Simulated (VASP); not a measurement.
## Sr3Si8 (a cell with a defect): single point with PBE

Crystal: Sr3Si8 (a cell with a defect).

```
CELL_PARAMETERS angstrom
6.58251 0.00000 0.00000
0.00000 6.58251 0.00000
0.00000 0.00000 6.58251
ATOMIC_POSITIONS crystal
Si 0.10783 0.10942 0.09714
Si 0.17432 0.83807 0.33781
Si 0.41447 0.92094 0.57983
Si 0.33730 0.17065 0.82931
Si 0.57741 0.41269 0.91239
Si 0.64414 0.65325 0.64092
Si 0.92777 0.57265 0.43649
Si 0.82406 0.31379 0.17761
Sr 0.37593 0.38598 0.36441
Sr 0.87585 0.12590 0.62461
Sr 0.87592 0.73966 0.01073
```

| Quantity | Value |
| --- | --- |
| Program | VASP 6.6.1 |
| Task | single point |
| Functional | PBE |
| Potentials or basis | VASP PAW PBE potentials, release 64 (Si, Sr_sv) |
| Cutoff | 520 eV |
| k mesh | 2 × 2 × 2 |
| Occupations | gaussian, width 0.1 eV |
| Spin | no spin polarisation |
| Dipole correction | no |
| Further INCAR settings | ALGO = Normal; EDIFF = 1e-07; NBANDS = 42 |

```
Pressure               : 1.2 GPa
Largest force          : 0.094 eV/Å
Band gap on the k mesh : none (metal or under the smearing width)
```

Forces on the atoms (eV/Å):
```
Si  -0.006  0.004  0.021
Si  -0.006 -0.027 -0.026
Si  -0.008 -0.007  0.021
Si   0.008 -0.021  0.007
Si   0.006  0.026  0.026
Si   0.006 -0.021 -0.004
Si   0.023  0.068  0.061
Si  -0.023 -0.061 -0.068
Sr   0.000  0.026 -0.025
Sr   0.000  0.009 -0.010
Sr   0.000  0.004 -0.003
```

Stress tensor (GPa, compression positive):
```
 1.15  1.38  1.38
 1.38  1.21 -0.32
 1.38 -0.32  1.21
```

Levels at points of the mesh, in eV from the Fermi level:
```
           k point  band 27  band 28  band 29  band 30  band 31  band 32  band 33  band 34  band 35  band 36
(0.00, 0.00, 0.00)    -1.50    -1.16    -0.79    -0.18    -0.16    -0.06     1.27     1.27     1.46     1.68
(0.50, 0.00, 0.00)    -1.45    -1.38    -0.74    -0.74    -0.29     0.37     1.24     1.39     2.27     2.39
(0.00, 0.50, 0.00)    -1.44    -1.37    -1.17    -1.02     0.09     0.44     0.91     1.25     2.20     2.52
(0.00, 0.00, 0.50)    -1.44    -1.37    -1.17    -1.02     0.09     0.44     0.91     1.25     2.20     2.52
(0.50, 0.50, 0.00)    -1.20    -1.03    -0.76    -0.69    -0.05     0.02     1.04     1.18     1.58     1.71
(0.00, 0.50, 0.50)    -1.32    -1.01    -0.94    -0.91    -0.05     0.27     1.04     1.39     1.72     1.93
(0.50, 0.00, 0.50)    -1.20    -1.03    -0.76    -0.68    -0.05     0.02     1.04     1.19     1.58     1.71
(0.50, 0.50, 0.50)    -1.69    -1.51    -0.83    -0.83    -0.53    -0.27     1.36     1.43     1.77     1.80
```

Run time: 83 s on 1 thread of AMD EPYC 9R45 96-Core Processor (Zen 5) (shared host), peak memory 0.34 GiB.

Caveat: the k mesh is coarse (spacing up to 0.48 Å⁻¹), so the values aren't converged.
